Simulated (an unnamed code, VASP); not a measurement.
## CaH2O2 (Portlandite): VASP beside the unnamed code

Wanted: the spread between two codes on one cell, functional and k mesh. The cell is taken from a series of runs on this material, whose earlier steps may have relaxed, scaled, displaced or heated it; both programs get it as it stands.

Main program and level: unnamed-code development build; plane waves, with VASP 6.6.1 beside it; PBE0.

## (1) Starting point

It takes space group P-3m1 (No. 164, trigonal). Conventional cell: a = 3.589 Å, b = 3.589 Å, c = 4.911 Å, α = 90.00°, β = 90.00°, γ = 120.00°. Nearest to Ca lie 6 O at 2.36 Å. Nearest to O lie 1 H at 0.98 Å and 3 Ca at 2.36 Å. Nearest to H lie 1 O at 0.98 Å. Farther neighbours and most contacts between anions are not listed.

Coordinates:

```cif
data_structure
_symmetry_space_group_name_H-M 'P 1'
_symmetry_Int_Tables_number 1
_cell_length_a 3.5890
_cell_length_b 3.5890
_cell_length_c 4.9110
_cell_angle_alpha 90.000
_cell_angle_beta 90.000
_cell_angle_gamma 120.000
_cell_volume 54.78
loop_
_atom_site_label
_atom_site_type_symbol
_atom_site_fract_x
_atom_site_fract_y
_atom_site_fract_z
_atom_site_occupancy
Ca1 Ca 0.00000 0.00000 0.00000 1
O2 O 0.66667 0.33333 0.23181 1
O3 O 0.33333 0.66667 0.76819 1
H4 H 0.66667 0.33333 0.43040 1
H5 H 0.33333 0.66667 0.56960 1
```

## (2) VASP: single point, PBE0

A single point takes one fixed geometry, so differences don't come from the geometry; what else differs is listed under the comparison.

Lines of VASP's logs that name or quote its potential files are left out.

The run reads the wave functions of an earlier VASP run, which isn't shown here.

Input file INCAR:

```
SYSTEM = CaH2O2
PREC = Accurate
ENCUT = 520
EDIFF = 1E-06
NELM = 100
ISMEAR = 0
SIGMA = 0.01
LREAL = .FALSE.
ALGO = Normal
LHFCALC = .TRUE.
AEXX = 0.25
GGA = PE
LASPH = .TRUE.
NBANDS = 18
PRECFOCK = Fast
LORBIT = 11
LWAVE = .FALSE.
LCHARG = .FALSE.
KPAR = 8
ISIF = 2
```

Input file POSCAR:

```
CaH2O2
1.0
    3.5890000000      0.0000000000      0.0000000000
   -1.7945000000      3.1081651742      0.0000000000
    0.0000000000      0.0000000000      4.9110000000
Ca O H
1 2 2
Direct
    0.0000000000      0.0000000000      0.0000000000
    0.6666666667      0.3333333333      0.2318141359
    0.3333333333      0.6666666667      0.7681858641
    0.6666666667      0.3333333333      0.4303950670
    0.3333333333      0.6666666667      0.5696049330
```

Input file KPOINTS:

```
Automatic mesh
0
Gamma
5 5 3
0 0 0
```

Potentials, in the order of the species: Ca_sv, O and H (PBE family, release 64).

Started as:

```bash
$ mpirun -np 8 vasp_std
```

Numbers of over 12 decimals in the logs are rounded to 6 here.

The program printed:

```text
[banner, memory and clock lines left out]
running    8 mpi-ranks, on    1 nodes
 distrk:  each k-point on    1 cores,    8 groups
 distr:  one band on    1 cores,    1 groups

 POSCAR found type information on POSCAR CaO H
 POSCAR found :  3 types and       5 ions
|                                                                             |
|           W    W    AA    RRRRR   N    N  II  N    N   GGGG   !!!           |
|           W    W   A  A   R    R  NN   N  II  NN   N  G    G  !!!           |
|           W    W  A    A  R    R  N N  N  II  N N  N  G       !!!           |
|           W WW W  AAAAAA  RRRRR   N  N N  II  N  N N  G  GGG   !            |
|           WW  WW  A    A  R   R   N   NN  II  N   NN  G    G                |
|           W    W  A    A  R    R  N    N  II  N    N   GGGG   !!!           |
|                                                                             |
|     For optimal performance we recommend to set                             |
|       NCORE = 2 up to number-of-cores-per-socket                            |
|     NCORE specifies how many cores store one orbital (NPAR=cpu/NCORE).      |
|     This setting can greatly improve the performance of VASP for DFT.       |
|     The default, NCORE=1 might be grossly inefficient on modern             |
|     multi-core architectures or massively parallel machines. Do your        |
|     Unfortunately you need to use the default for GW and RPA                |
|     calculations (for HF NCORE is supported but not extensively tested      |
|     yet).                                                                   |
|                                                                             |

 LDA part: xc-table for (Slater+PW92), standard interpolation
 found WAVECAR, reading the header
 POSCAR, INCAR and KPOINTS ok, starting setup
 FFT: planning ... GRIDC
 FFT: planning ... GRID_SOFT
 FFT: planning ... GRID
 reading WAVECAR
 the WAVECAR file was read successfully
 initial charge from wavefunction
 entering main loop
       N       E                     dE             d eps       ncg     rms          rms(c)
DAV:   1    -0.348789590528E+02   -0.34879E+02   -0.64172E-01   502   0.813E+00    0.507E-01
DAV:   2    -0.348839940576E+02   -0.50350E-02   -0.38937E-02   552   0.204E+00    0.335E-01
DAV:   3    -0.348817532847E+02    0.22408E-02   -0.83787E-03   572   0.902E-01    0.231E-01
DAV:   4    -0.348814004292E+02    0.35286E-03   -0.12388E-03   580   0.331E-01    0.152E-01
DAV:   5    -0.348811796393E+02    0.22079E-03   -0.23559E-04   588   0.147E-01    0.825E-02
DAV:   6    -0.348811199581E+02    0.59681E-04   -0.67159E-05   552   0.779E-02    0.435E-02
DAV:   7    -0.348811019691E+02    0.17989E-04   -0.11490E-05   590   0.396E-02    0.254E-02
DAV:   8    -0.348810969643E+02    0.50049E-05   -0.58028E-06   574   0.234E-02    0.156E-02
DAV:   9    -0.348810962317E+02    0.73258E-06   -0.19131E-06   454   0.134E-02
   1 F= -.34881096E+02 E0= -.34881096E+02  d E =-.114139-121
```

Hardware: 8 MPI ranks of Intel Xeon Platinum 8375C at 2.90GHz (Ice Lake), shared host.

OUTCAR, selected parts (step 2):

```text
ion  position               nearest neighbor table
   1  0.000  0.000  0.000-   2 2.36   3 2.36   2 2.36   3 2.36   2 2.36   3 2.36
   2  0.667  0.333  0.232-   4 0.98   1 2.36   1 2.36   1 2.36
   3  0.333  0.667  0.768-   5 0.98   1 2.36   1 2.36   1 2.36
   4  0.667  0.333  0.430-   2 0.98
   5  0.333  0.667  0.570-   3 0.98

  LATTYP: Found a hexagonal cell.
 ALAT       =     3.5890000000
 C/A-ratio  =     1.3683477292

 Subroutine GETGRP returns: Found 12 space group operations
 (whereof 12 operations were pure point group operations)

The static configuration has the point symmetry D_3d.

 Found     12 irreducible k-points:

   k-points           NKPTS =     12   k-points in BZ     NKDIM =     75   number of bands    NBANDS=     18

   dimension x,y,z NGX =    28 NGY =   28 NGZ =   40
   dimension x,y,z NGXF=    56 NGYF=   56 NGZF=   80

   ENCUT  =  520.0 eV  38.22 Ry    6.18 a.u.   6.67  6.67  9.13*2*pi/ulx,y,z

   NELECT =      24.0000    total number of electrons

 k-points in reciprocal lattice and weights: Automatic mesh
   0.00000000  0.00000000  0.00000000       0.013
   0.20000000  0.00000000  0.00000000       0.080
   0.40000000 -0.00000000  0.00000000       0.080
   0.20000000  0.20000000  0.00000000       0.080
   0.40000000  0.20000000  0.00000000       0.080
   0.00000000  0.00000000  0.33333333       0.027
   0.20000000  0.00000000  0.33333333       0.080
   0.00000000  0.20000000  0.33333333       0.080
   0.40000000 -0.00000000  0.33333333       0.080
   0.00000000  0.40000000  0.33333333       0.080
   0.20000000  0.20000000  0.33333333       0.160
   0.40000000  0.20000000  0.33333333       0.160

  exchange ACFDT corr.  =         0.00000000  see jH, gK, PRB 81, 115126

 average (electrostatic) potential at core
       1 -40.8509       2 -66.6502       3 -66.6502       4 -33.4642       5 -33.4642

 E-fermi :  -1.8333

 k-point     1 :       0.0000    0.0000    0.0000
  band No.  band energies     occupation
    ...
      8      -5.4507      2.00000
      9      -3.1919      2.00000
     10      -3.1919      2.00000
     11      -1.9983      2.00000
     12      -1.9982      2.00000
     13       4.6457      0.00000
     14       8.6058      0.00000
     15       8.9080      0.00000
     16       9.0844      0.00000
     17       9.0844      0.00000
    ...

 k-point     2 :       0.2000    0.0000    0.0000
  band No.  band energies     occupation
    ...
      8      -5.7100      2.00000
      9      -3.1506      2.00000
     10      -3.0849      2.00000
     11      -2.7505      2.00000
     12      -2.1764      2.00000
     13       5.6797      0.00000
     14       7.7757      0.00000
     15       8.4980      0.00000
     16       9.4892      0.00000
     17      10.5160      0.00000
    ...

 k-point     3 :       0.4000   -0.0000    0.0000
  band No.  band energies     occupation
    ...
      8      -6.1933      2.00000
      9      -3.8732      2.00000
     10      -2.9187      2.00000
     11      -2.8449      2.00000
     12      -2.5239      2.00000
     13       6.8637      0.00000
     14       7.5771      0.00000
     15       8.4809      0.00000
     16      10.2607      0.00000
     17      10.9891      0.00000
    ...

  Total        0.2082975      0.2082975     -1.1066734      0.0000000     -0.0000000      0.0000000
  in kB        6.0918226      6.0918226    -32.3655174      0.0000000     -0.0000000      0.0000000
  external PRESSURE =      -6.7272907 kB  Pullay stress =       0.0000000 kB

  energy-cutoff  :      520.00
  volume of cell :       54.78
      direct lattice vectors                 reciprocal lattice vectors
     3.589000000  0.000000000  0.000000000     0.278629145  0.160866612  0.000000000
    -1.794500000  3.108165174  0.000000000     0.000000000  0.321733223  0.000000000
     0.000000000  0.000000000  4.911000000     0.000000000  0.000000000  0.203624516

 POSITION                                       TOTAL-FORCE (eV/Angst)
 -----------------------------------------------------------------------------------
      0.00000      0.00000      0.00000        -0.000000      0.000000      0.000000
      1.79450      1.03606      1.13844         0.000000      0.000000      0.714748
     -0.00000      2.07211      3.77256         0.000000     -0.000000     -0.714748
      1.79450      1.03606      2.11367        -0.000000      0.000000     -0.655676
     -0.00000      2.07211      2.79733        -0.000000      0.000000      0.655676
 -----------------------------------------------------------------------------------
    total drift:                               -0.000000     -0.000000      0.000000

  FREE ENERGIE OF THE ION-ELECTRON SYSTEM (eV)
  ---------------------------------------------------
  free  energy   TOTEN  =       -34.8810962317 eV

  energy  without entropy=      -34.8810962317  energy(sigma->0) =      -34.88109623

 total charge
# of ion       s       p       d       tot
------------------------------------------
    1        2.030   5.883   0.216   8.130
    2        1.558   3.597   0.000   5.155
    3        1.558   3.597   0.000   5.155
    4        0.619   0.126   0.000   0.745
    5        0.619   0.126   0.000   0.745
--------------------------------------------------
tot          6.385  13.328   0.216  19.929

[... 3 further parts left out ...]
```

The run ends at a pressure of -0.67 GPa, with forces up to 0.71 eV/Å.

(Continued in part 2 of 2.)

[Lines on the potential files, build, host, timing and source positions are cut from VASP's logs without a mark.]

[Logs are printed without paths, hosts, clocks, repeated set-up lines and the standing remarks that a program may print on its own settings, such as how far it seeks lower states.]

[Hosts, paths, dates, database ids (printed as entryN), source tags and the programs' standing remarks are cut or masked in the printed files.]

[VASP runs that did not converge can be left out without a line of their own.]
